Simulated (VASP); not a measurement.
# Ir3Rh (Pm-3m) in VASP: further runs

Aim: see how the results for Ir3Rh move with the level of theory and the settings. Levels: LDA, BLYP. Tasks: single point.

All numbers are computed with VASP 6.6.1; they aren't measurements. Logs are shortened: lines on timing, memory, paths and dates and some standing lists are left out, and cuts for length are marked.

## 1. The cell of the first run

The structure is cubic, space group Pm-3m (No. 221). The conventional cell has a = 3.840 Å, b = 3.840 Å, c = 3.840 Å, α = 90.00°, β = 90.00°, γ = 90.00°. Ir (site symmetry 4/mmm) has 8 Ir at 2.72 Å and 4 Rh at 2.72 Å within 3.6 Å. Within 3.6 Å of Rh (site symmetry m-3m) lie 12 Ir at 2.72 Å.

## 2. Single point, LDA

The input, INCAR:

```
SYSTEM = Ir3Rh
PREC = Accurate
ENCUT = 620
EDIFF = 1E-6
ISMEAR = -1
SIGMA = 0.1
LREAL = .False.
LASPH = .True.
NELM = 120
ALGO = Normal
ISIF = 2
LWAVE = .False.
LCHARG = .True.
GGA = CA
LELF = .True.
LVHAR = .True.
NBANDS = 42
GGA_COMPAT = .False.
```

The input, KPOINTS:

```
regular mesh
0
Gamma
  7 7 7
  0 0 0
```

The input, POSCAR:

```
Ir3Rh
1.0
    3.8403400000      0.0000000000      0.0000000000
    0.0000000000      3.8403400000      0.0000000000
    0.0000000000      0.0000000000      3.8403400000
Ir Rh
3 1
Direct
    0.5000000000      0.0000000000      0.5000000000
    0.0000000000      0.5000000000      0.5000000000
    0.5000000000      0.5000000000      0.0000000000
    0.0000000000      0.0000000000      0.0000000000
```

Potentials or basis: VASP PAW LDA potentials, release 64 (Ir_sv_GW, Rh_sv_GW).

Command:

```console
$ cat potpaw_LDA.64/Ir_sv_GW/POTCAR potpaw_LDA.64/Rh_sv_GW/POTCAR > POTCAR
$ mpirun -np 1 vasp_std > vasp.out
```

OUTCAR:

```text
SYSTEM = Ir3Rh
   PREC = Accurate
   ENCUT = 620
   EDIFF = 1E-6
   ISMEAR = -1
   LREAL = .False.
   LASPH = .True.
   NELM = 120
   ISIF = 2
   GGA = CA

 ion  position               nearest neighbor table
   1  0.500  0.000  0.500-   2 2.72   3 2.72   4 2.72   3 2.72   4 2.72   2 2.72   3 2.72   3 2.72
                             2 2.72   4 2.72   4 2.72   2 2.72
   2  0.000  0.500  0.500-   1 2.72   3 2.72   4 2.72   3 2.72   4 2.72   1 2.72   4 2.72   4 2.72
                             1 2.72   3 2.72   3 2.72   1 2.72
   3  0.500  0.500  0.000-   1 2.72   2 2.72   4 2.72   1 2.72   2 2.72   1 2.72   4 2.72   1 2.72
                             2 2.72   4 2.72   2 2.72   4 2.72
   4  0.000  0.000  0.000-   1 2.72   2 2.72   3 2.72   1 2.72   2 2.72   2 2.72   3 2.72   2 2.72
                             1 2.72   3 2.72   1 2.72   3 2.72

  LATTYP: Found a simple cubic cell.
 ALAT       =     3.8403400000

  Lattice vectors:

 A1 = (   3.8403400000,   0.0000000000,   0.0000000000)
 A2 = (   0.0000000000,   3.8403400000,   0.0000000000)
 A3 = (   0.0000000000,   0.0000000000,   3.8403400000)

Analysis of symmetry for initial positions (statically):
=====================================================================
 Subroutine PRICEL returns:
 Original cell was already a primitive cell.

 Routine SETGRP: Setting up the symmetry group for a
 simple cubic supercell.

 Subroutine GETGRP returns: Found 48 space group operations
 (whereof 48 operations were pure point group operations)
 out of a pool of 48 trial point group operations.

The static configuration has the point symmetry O_h .

Analysis of symmetry for dynamics (positions and initial velocities):
=====================================================================
 Subroutine PRICEL returns:
 Original cell was already a primitive cell.

 Routine SETGRP: Setting up the symmetry group for a
 simple cubic supercell.

 Subroutine GETGRP returns: Found 48 space group operations
 (whereof 48 operations were pure point group operations)
 out of a pool of 48 trial point group operations.

The dynamic configuration has the point symmetry O_h .

 Subroutine INISYM returns: Found 48 space group operations
 (whereof 48 operations are pure point group operations),
 and found     1 'primitive' translations

----------------------------------------------------------------------------------------
[... 90 lines left out ...]
   ENCUT  =  620.0 eV  45.57 Ry    6.75 a.u.   7.80  7.80  7.80*2*pi/ulx,y,z
   NELM   =    120;   NELMIN=  2; NELMDL= -5     # of ELM steps
   EDIFF  = 0.1E-05   stopping-criterion for ELM
   LREAL  =      F    real-space projection
   EDIFFG = 0.1E-04   stopping-criterion for IOM
   NSW    =      0    number of steps for IOM
   IBRION =     -1    ionic relax: 0-MD 1-quasi-New 2-CG
   NFREE  =      0    steps in history (QN), initial steepest desc. (CG)
   ISIF   =      2    stress and relaxation
   ISYM   =      2    0-nonsym 1-usesym 2-fastsym
   POTIM  = 0.5000    time-step for ionic-motion
   TEBEG  =    0.0;   TEEND  =   0.0 temperature during run
   PSTRESS=    0.0 pullay stress
   NELECT =      68.0000    total number of electrons
   NUPDOWN=      -1.0000    fix difference up-down
   EMIN   =  10.00;   EMAX   =-10.00  energy-range for DOS
   EFERMI =   0.00;   METHOD = LEGACY
   ISMEAR =    -1;   SIGMA  =   0.10  broadening in eV -4-tet -1-fermi 0-gaus
   EFERMI_NEDOS =   21; number of points for ismear=-14 and -15
   IALGO  =     38    algorithm
   IMIX   =      4    mixing-type and parameters
     AMIX     =   0.40;   BMIX     =  1.00
     AMIX_MAG =   1.60;   BMIX_MAG =  1.00
  volume/ion in A,a.u.               =      14.16        95.55
  Fermi-wavevector in a.u.,A,eV,Ry     =   1.739969  3.288064 41.191521  3.027491
  Thomas-Fermi vector in A             =   2.812708
   LORBIT       =      0    0 simple, 1 ext, 2 COOP (PROOUT), +10 PAW based schemes
   GGA     = CA    functional components
   LHFCALC =     F    Hartree Fock is set to
   AEXX    =    0.0000 exact exchange contribution
   IVDW    =     0    specifies the selected vdW correction
   LEPSILON=     F    determine dielectric tensor
   LRPA    =     F    only Hartree local field effects (RPA)
 non-spin polarized calculation
  energy-cutoff  :      620.00
  volume of cell :       56.64
 maximum number of plane-waves:      1999
 NGX is ok and might be reduce to    32
   NGX = 15   NGY = 15   NGZ = 15

 number of electron      68.0000011 magnetization

 Free energy of the ion-electron system (eV)
  ---------------------------------------------------
  ext. energy  EPLUGINS =         0.00000000
  ---------------------------------------------------
  free energy    TOTEN  =       -40.59634155 eV

  energy without entropy =      -40.44415542  energy(sigma->0) =      -40.52024849

 E-fermi :  11.9252     XC(G=0): -14.6482

 val. band max:       11.9207278464   @ k =   0.2857   0.1429   0.0000
 cond. band min:      11.9386385305   @ k =   0.4286   0.1429   0.1429
 fundamental gap:      0.0179106841
 Fermi energy:        11.9252015432

 k-point     1 :       0.0000    0.0000    0.0000
  band No.  band energies     occupation
      1     -80.4117      2.00000
      2     -80.3435      2.00000
      3     -80.3435      2.00000
      4     -66.6922      2.00000
      5     -37.7160      2.00000
      6     -37.7160      2.00000
[... 889 lines left out ...]
     41      19.0860      0.00000
     42      19.1552      0.00000

------------------------ aborting loop because EDIFF is reached ----------------------------------------

  FORCE on cell =-STRESS in cart. coord.  units (eV):
  Direction    XX          YY          ZZ          XY          YZ          ZX
  --------------------------------------------------------------------------------------
  -------------------------------------------------------------------------------------
  Total       -3.9674449     -3.9674449     -3.9674449      0.0000000     -0.0000000      0.0000000
  in kB     -112.2309046   -112.2309046   -112.2309046      0.0000000     -0.0000000      0.0000000
  external PRESSURE =    -112.2309046 kB  Pullay stress =       0.0000000 kB

 VOLUME and BASIS-vectors are now :
 -----------------------------------------------------------------------------
  energy-cutoff  :      620.00
  volume of cell :       56.64
      direct lattice vectors                 reciprocal lattice vectors
     3.840340000  0.000000000  0.000000000     0.260393611  0.000000000  0.000000000
     0.000000000  3.840340000  0.000000000     0.000000000  0.260393611  0.000000000
     0.000000000  0.000000000  3.840340000     0.000000000  0.000000000  0.260393611

 POSITION                                       TOTAL-FORCE (eV/Angst)
 -----------------------------------------------------------------------------------
      1.92017      0.00000      1.92017         0.000000      0.000000      0.000000
      0.00000      1.92017      1.92017         0.000000      0.000000      0.000000
      1.92017      1.92017      0.00000         0.000000      0.000000      0.000000
      0.00000      0.00000      0.00000         0.000000      0.000000      0.000000
 -----------------------------------------------------------------------------------
    total drift:                                0.000000     -0.000000     -0.000000

  FREE ENERGIE OF THE ION-ELECTRON SYSTEM (eV)
  ---------------------------------------------------
  free  energy   TOTEN  =       -40.5963415524 eV

  energy  without entropy=      -40.4441554190  energy(sigma->0) =      -40.52024849
```

stdout:

```text
POSCAR found type information on POSCAR IrRh
 POSCAR found :  2 types and       4 ions
 scaLAPACK will be used
 LDA part: xc-table for (Slater(with rela. corr.)+CA(PZ))
 , standard interpolation
 POSCAR, INCAR and KPOINTS ok, starting setup
 FFT: planning ... GRIDC
 FFT: planning ... GRID_SOFT
 FFT: planning ... GRID
 WAVECAR not read
 entering main loop
```

Wall time 47 s (1 thread of Intel Xeon Platinum 8375C at 2.90GHz (Ice Lake), shared host); peak memory 0.2 GiB.

Results:

```yaml
Free_energy: -40.5963 eV
Pressure: -11.2 GPa
Band_gap_on_the_k_mesh: zero (bands 34 and 35 overlap by 2.06 eV)
```

Caveat: the cell stands under tension; spin-orbit coupling is left out, which moves the levels of the heavy elements.

## 3. Single point, BLYP

The input, INCAR:

```
SYSTEM = Ir3Rh
  PREC = Accurate
  ENCUT = 620
  EDIFF = 1E-6
  ISMEAR = -1
  SIGMA = 0.1
  LREAL = .FALSE.
  LASPH = .TRUE.
  NELM = 120
  ALGO = Normal
  ISIF = 2
  LWAVE = .FALSE.
  LCHARG = .FALSE.
  GGA = B5
  ALDAX = 1.0
  AGGAX = 1.0
  AGGAC = 1.0
  ALDAC = 0.0
  NBANDS = 42
  GGA_COMPAT = .FALSE.
```

The input, KPOINTS:

```
regular mesh
0
G
  7 7 7
  0 0 0
```

POSCAR is that of step 2.

Potentials or basis: VASP PAW PBE potentials, release 64 (Ir_sv_GW, Rh_sv_GW).

Command:

```console
$ cat potpaw_PBE.64/Ir_sv_GW/POTCAR potpaw_PBE.64/Rh_sv_GW/POTCAR > POTCAR
$ mpirun -np 1 vasp_std > vasp.out
```

Run time: 56 s. Hardware: 1 thread of Intel Xeon 6975P-C (Granite Rapids), shared host; peak memory 0.22 GiB.

It converged, with:

| Item | Value |
| --- | --- |
| Free energy | -29.4402 eV |
| Pressure | 22.5 GPa |
| Band gap on the k mesh | zero (bands 34 and 35 overlap by 2.01 eV) |

Levels at points of the mesh, in eV from the Fermi level:
| k point | band 32 | band 33 | band 34 | band 35 | band 36 | band 37 |
| --- | --- | --- | --- | --- | --- | --- |
| (0.00, 0.00, 0.00) | 1.08 | 1.08 | 1.09 | 1.68 | 1.68 | 1.68 |

Caveat: the cell stands under pressure; the PAW data sets were made with another functional, which shifts forces and pressure a little; spin-orbit coupling is left out, which moves the levels of the heavy elements.

The gap in the log of VASP goes by the Fermi energy; the results here count the filled bands.